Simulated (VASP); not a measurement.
# LiHf4Si4O16 (a cell with a defect) in VASP: further runs, part 2 of 2

VASP 6.6.1. Earlier steps stand in the parts before.

## (3) Relaxation of the atoms, PBE

Contents of INCAR:

```
PREC     = Accurate       # precision mode
ENCUT    = 520            # plane-wave cutoff, eV
EDIFF    = 1E-6           # SCF threshold, eV
ISMEAR   = -1             # smearing method
SIGMA    = 0.01           # smearing width, eV
LREAL    = Auto         
LASPH    = True           # aspherical terms in the spheres
NELM     = 80             # most SCF steps
ALGO     = Normal         # electronic algorithm
ISIF     = 2              # what is computed and relaxed
LWAVE    = False          # write WAVECAR
LCHARG   = False          # write CHGCAR
GGA      = PE             # functional
IBRION   = 2              # ionic algorithm
NSW      = 90             # ionic steps
EDIFFG   = -0.02          # ionic threshold
NELECT   = 154.0
```

Contents of KPOINTS:

```
Automatic mesh
0
Gamma
  1 1 1
  0.25 0.25 0.25
```

Contents of POSCAR:

```
LiHf4Si4O16
1.0
    6.6465279200      0.0000000000      0.0000000000
    0.0000000000      6.6465279200      0.0000000000
    0.0000000000      0.0000000000      6.0147349600
Hf Si O Li
4 4 16 1
Direct
    0.0000000000      0.0000000000      0.0000000000
    0.5000000000      0.5000000000      0.5000000000
    0.0000000000      0.5000000000      0.2500000000
    0.5000000000      0.0000000000      0.7500000000
    0.0000000000      0.5000000000      0.7500000000
    0.5000000000      0.0000000000      0.2500000000
    0.0000000000      0.0000000000      0.5000000000
    0.5000000000      0.5000000000      0.0000000000
    0.0000000000      0.8158195100      0.3189105000
    0.5000000000      0.3158195100      0.8189105000
    0.1841804900      0.5000000000      0.5689105000
    0.6841804900      0.0000000000      0.0689105000
    0.3158195100      0.0000000000      0.0689105000
    0.8158195100      0.5000000000      0.5689105000
    0.0000000000      0.1841804900      0.3189105000
    0.5000000000      0.6841804900      0.8189105000
    0.3158195100      0.5000000000      0.1810895000
    0.8158195100      0.0000000000      0.6810895000
    0.0000000000      0.6841804900      0.9310895000
    0.5000000000      0.1841804900      0.4310895000
    0.0000000000      0.3158195100      0.9310895000
    0.5000000000      0.8158195100      0.4310895000
    0.1841804900      0.0000000000      0.6810895000
    0.6841804900      0.5000000000      0.1810895000
    0.7268890000      0.2268890000      0.2500000000
```

Potentials or basis: VASP PAW PBE potentials, release 64 (Hf_pv, Si, O, Li_sv).

The run is started by

```sh
$ cat potpaw_PBE.64/Hf_pv/POTCAR potpaw_PBE.64/Si/POTCAR potpaw_PBE.64/O/POTCAR potpaw_PBE.64/Li_sv/POTCAR > POTCAR
$ mpirun -np 1 vasp_std > vasp.out
```

Run time: 28 min. Hardware: 1 thread of AMD EPYC 7R43 (Zen 3), shared host; peak memory 0.35 GiB.

The run converged. Its results:

- Free energy: -225.9631 eV
- Energy gained by relaxing: 25.3 meV/atom
- Ionic steps: 24
- Largest force after relaxing: 0.014 eV/Å

Forces in eV/Å, atoms in the order of the input:
```
Hf   0.001  0.004  0.004
Hf   0.004  0.001 -0.004
Hf   0.005  0.005  0.000
Hf  -0.003 -0.003  0.000
Si   0.008  0.008  0.000
Si   0.004  0.004  0.000
Si  -0.001  0.000  0.007
Si   0.000 -0.001 -0.007
O    0.002 -0.001  0.000
O    0.005  0.005 -0.004
O   -0.008 -0.002  0.006
O   -0.003  0.001  0.006
O   -0.012 -0.001 -0.005
O    0.012 -0.001 -0.001
O    0.004 -0.002  0.002
O    0.000 -0.011  0.010
O   -0.001  0.002  0.000
O    0.005  0.005  0.004
O   -0.002 -0.008 -0.006
O    0.001 -0.003 -0.006
O   -0.001  0.012  0.001
O   -0.001 -0.012  0.005
O   -0.011  0.000 -0.010
O   -0.002  0.004 -0.002
Li  -0.008 -0.008  0.000
```

Step by step:
```
step  energy change (eV)  largest force (eV/Å)  pressure (GPa)
   1              0.0000                4.0925           -4.01
   2              0.3999                5.9704           -3.48
   3             -0.4483                1.1020           -4.28
   4             -0.5534                0.8965           -4.30
   5             -0.5724                0.5266           -4.38
   6             -0.5986                0.5968           -3.94
   7             -0.6024                0.3531           -4.07
   8             -0.6160                0.2675           -4.06
   9             -0.6167                0.2262           -4.07
  10             -0.6243                0.1892           -4.29
  11             -0.6243                0.1893           -4.29
  12             -0.6294                0.0819           -4.26
  13             -0.6300                0.1291           -4.25
  14             -0.6306                0.1468           -4.20
  15             -0.6310                0.0740           -4.22
  16             -0.6317                0.0426           -4.25
  17             -0.6319                0.0536           -4.26
  18             -0.6320                0.0723           -4.26
  19             -0.6321                0.0259           -4.26
  20             -0.6323                0.0205           -4.25
  21             -0.6323                0.0290           -4.24
  22             -0.6324                0.0274           -4.25
  23             -0.6324                0.0242           -4.25
  24             -0.6325                0.0144           -4.26
```

Final structure:
```
Hf Si O Li
1.0
     6.64653    0.00000    0.00000
     0.00000    6.64653    0.00000
     0.00000    0.00000    6.01473
Hf Si O Li
4 4 16 1
Direct
  0.00275 0.99595 0.99198
  0.49595 0.50275 0.50802
  0.01390 0.51390 0.25000
  0.50015 0.00015 0.75000
  0.99664 0.49664 0.75000
  0.48631 0.98631 0.25000
  0.00184 0.00181 0.50047
  0.50181 0.50184 0.99953
  0.00269 0.82039 0.31583
  0.49899 0.31571 0.81895
  0.18341 0.50087 0.56968
  0.68020 0.00246 0.07590
  0.31068 0.99280 0.06365
  0.81416 0.49741 0.56554
  0.99684 0.18814 0.31905
  0.50295 0.68649 0.82025
  0.32039 0.50269 0.18417
  0.81571 0.99899 0.68105
  0.00087 0.68341 0.93032
  0.50246 0.18020 0.42410
  0.99741 0.31416 0.93446
  0.49280 0.81068 0.43635
  0.18649 0.00295 0.67975
  0.68814 0.49684 0.18095
  0.73333 0.23333 0.25000
```

Levels at points of the mesh, in eV from the Fermi level:
```
           k point  band 75  band 76  band 77  band 78  band 79  band 80
(0.25, 0.25, 0.25)    -0.67    -0.59    -0.36     5.32     5.45     5.51
```

Caveat: the k points lie up to 1.04 Å⁻¹ apart; the cell carries a net charge on a neutralising background, which shifts energy and pressure; the cell is charged against a uniform background, so pressure and absolute levels hang on convention; the cutoff is under 1.25 times the usual one of these potentials, so pressure, stress and relaxed cells hold a basis-set (Pulay) error; spin-orbit coupling is left out, which moves the levels of the heavy elements.

## (4) Relaxation of the atoms, PBE

Contents of INCAR:

```
  ALGO = Normal
  EDIFF = 1E-7
  EDIFFG = -0.02
  ENCUT = 520
  GGA = PE
  IBRION = 2
  ISIF = 2
  ISMEAR = -1
  LASPH = T
  LCHARG = F
  LREAL = Auto
  LWAVE = F
  NELECT = 154.0
  NELM = 100
  NSW = 90
  PREC = Accurate
  SIGMA = 0.01
```

KPOINTS is that of step 3.

Contents of POSCAR:

```
LiHf4Si4O16
1.0
    6.6465279200      0.0000000000      0.0000000000
    0.0000000000      6.6465279200      0.0000000000
    0.0000000000      0.0000000000      6.0147349600
Hf Si O Li
4 4 16 1
Direct
    0.0000000000      0.0000000000      0.0000000000
    0.5000000000      0.5000000000      0.5000000000
    0.0000000000      0.5000000000      0.2500000000
    0.5000000000      0.0000000000      0.7500000000
   -0.0031707000      0.4973958100      0.7497165600
    0.5000000000      0.0000000000      0.2500000000
    0.0000000000      0.0000000000      0.5000000000
    0.5027254600      0.5014248900     -0.0005431600
    0.0036463600      0.8211066300      0.3157910300
    0.5000000000      0.3158195100      0.8189105000
    0.1839127200      0.5016251500      0.5707907100
    0.6841804900      0.0000000000      0.0689105000
    0.3112757800     -0.0063795200      0.0637679400
    0.8158195100      0.5000000000      0.5689105000
    0.0000000000      0.1841804900      0.3189105000
    0.5048503300      0.6864914300      0.8216327900
    0.3208640300      0.5021610100      0.1826426000
    0.8158195100      0.0000000000      0.6810895000
   -0.0002307000      0.6835778000      0.9297112100
    0.5000000000      0.1841804900      0.4310895000
    0.0000000000      0.3158195100      0.9310895000
    0.4923239100      0.8107260100      0.4352217300
    0.1862340400      0.0024886700      0.6791562700
    0.6841804900      0.5000000000      0.1810895000
    0.7731110000      0.2268890000      0.5000000000
```

The run is started by

```sh
$ cat potpaw_PBE.64/Hf_pv/POTCAR potpaw_PBE.64/Si/POTCAR potpaw_PBE.64/O/POTCAR potpaw_PBE.64/Li_sv/POTCAR > POTCAR
$ mpirun -np 1 vasp_std > vasp.out
```

Run time: 56 min. Hardware: 1 thread of AMD EPYC 7R43 (Zen 3), shared host; peak memory 0.36 GiB.

Results (log left out):

| Property | Result |
| --- | --- |
| Free energy | -225.9630 eV |
| Energy gained by relaxing | 32.3 meV/atom |
| Ionic steps | 25 |
| Largest force after relaxing | 0.018 eV/Å |

Forces in eV/Å, atoms in the order of the input:
```
Hf   0.012 -0.008  0.002
Hf  -0.002 -0.003 -0.001
Hf  -0.005 -0.002 -0.003
Hf   0.003  0.010  0.005
Si   0.004  0.000  0.012
Si   0.005  0.003 -0.011
Si   0.010 -0.007 -0.005
Si  -0.011  0.013 -0.005
O    0.001 -0.001  0.004
O   -0.005  0.005 -0.008
O   -0.002  0.004 -0.001
O    0.002  0.008 -0.013
O    0.000 -0.003  0.008
O   -0.006  0.004  0.001
O    0.004  0.003  0.000
O    0.002 -0.001  0.008
O   -0.002  0.001 -0.001
O   -0.007 -0.005 -0.002
O   -0.002 -0.005 -0.009
O   -0.003 -0.008  0.004
O   -0.006 -0.005  0.007
O   -0.002  0.003 -0.001
O    0.004 -0.001 -0.005
O   -0.004  0.003  0.008
Li   0.006 -0.005  0.009
```

The path:
| step | energy change (eV) | largest force (eV/Å) | pressure (GPa) |
| --- | --- | --- | --- |
| 1 | 0.0000 | 4.0746 | -4.00 |
| 2 | 0.7935 | 6.7638 | -2.60 |
| 3 | -0.5923 | 1.2593 | -4.24 |
| 4 | -0.7062 | 0.9774 | -4.20 |
| 5 | -0.7292 | 0.6224 | -4.31 |
| 6 | -0.7570 | 0.6565 | -3.95 |
| 7 | -0.7659 | 0.3565 | -4.09 |
| 8 | -0.7843 | 0.3556 | -4.06 |
| 9 | -0.7846 | 0.2865 | -4.07 |
| 10 | -0.7956 | 0.2294 | -4.26 |
| 11 | -0.7956 | 0.2378 | -4.27 |
| 12 | -0.8022 | 0.1265 | -4.27 |
| 13 | -0.8026 | 0.1681 | -4.27 |
| 14 | -0.8037 | 0.1885 | -4.20 |
| 15 | -0.8048 | 0.0663 | -4.23 |
| 16 | -0.8056 | 0.0734 | -4.24 |
| 17 | -0.8056 | 0.0825 | -4.24 |
| 18 | -0.8063 | 0.0504 | -4.25 |
| 19 | -0.8065 | 0.0611 | -4.27 |
| 20 | -0.8065 | 0.0522 | -4.27 |
| 21 | -0.8067 | 0.0243 | -4.26 |
| 22 | -0.8067 | 0.0447 | -4.26 |
| 23 | -0.8069 | 0.0252 | -4.25 |
| 24 | -0.8070 | 0.0320 | -4.25 |
| 25 | -0.8072 | 0.0175 | -4.25 |

Final structure:
```
Hf Si O Li
1.0
     6.64653    0.00000    0.00000
     0.00000    6.64653    0.00000
     0.00000    0.00000    6.01473
Hf Si O Li
4 4 16 1
Direct
  0.99978 0.00029 0.99995
  0.48623 0.51394 0.50008
  0.00433 0.50289 0.24195
  0.49729 0.99597 0.75795
  0.99828 0.50184 0.75039
  0.49801 0.00177 0.24953
  0.01374 0.98644 0.50001
  0.50363 0.49658 0.00002
  0.00725 0.81071 0.31365
  0.50285 0.31416 0.81556
  0.17979 0.50273 0.56583
  0.68429 0.99893 0.06915
  0.31356 0.00291 0.07009
  0.81207 0.49668 0.56888
  0.99780 0.18017 0.32574
  0.49945 0.68336 0.81965
  0.31686 0.50098 0.18026
  0.81985 0.00292 0.67396
  0.99706 0.68655 0.92964
  0.50286 0.18821 0.43082
  0.00125 0.31586 0.93109
  0.49730 0.82039 0.43422
  0.18936 0.99278 0.68642
  0.68605 0.49714 0.18448
  0.76661 0.23332 0.49858
```

Levels at points of the mesh, in eV from the Fermi level:
```
           k point  band 74  band 75  band 76  band 77  band 78  band 79  band 80  band 81
(0.25, 0.25, 0.25)    -0.72    -0.65    -0.62    -0.35     5.31     5.48     5.53     5.62
```

Caveat: the k points lie up to 1.04 Å⁻¹ apart; the cell carries a net charge on a neutralising background, which shifts energy and pressure; the cell is charged against a uniform background, so pressure and absolute levels hang on convention; the cutoff is under 1.25 times the usual one of these potentials, so pressure, stress and relaxed cells hold a basis-set (Pulay) error; spin-orbit coupling is left out, which moves the levels of the heavy elements.
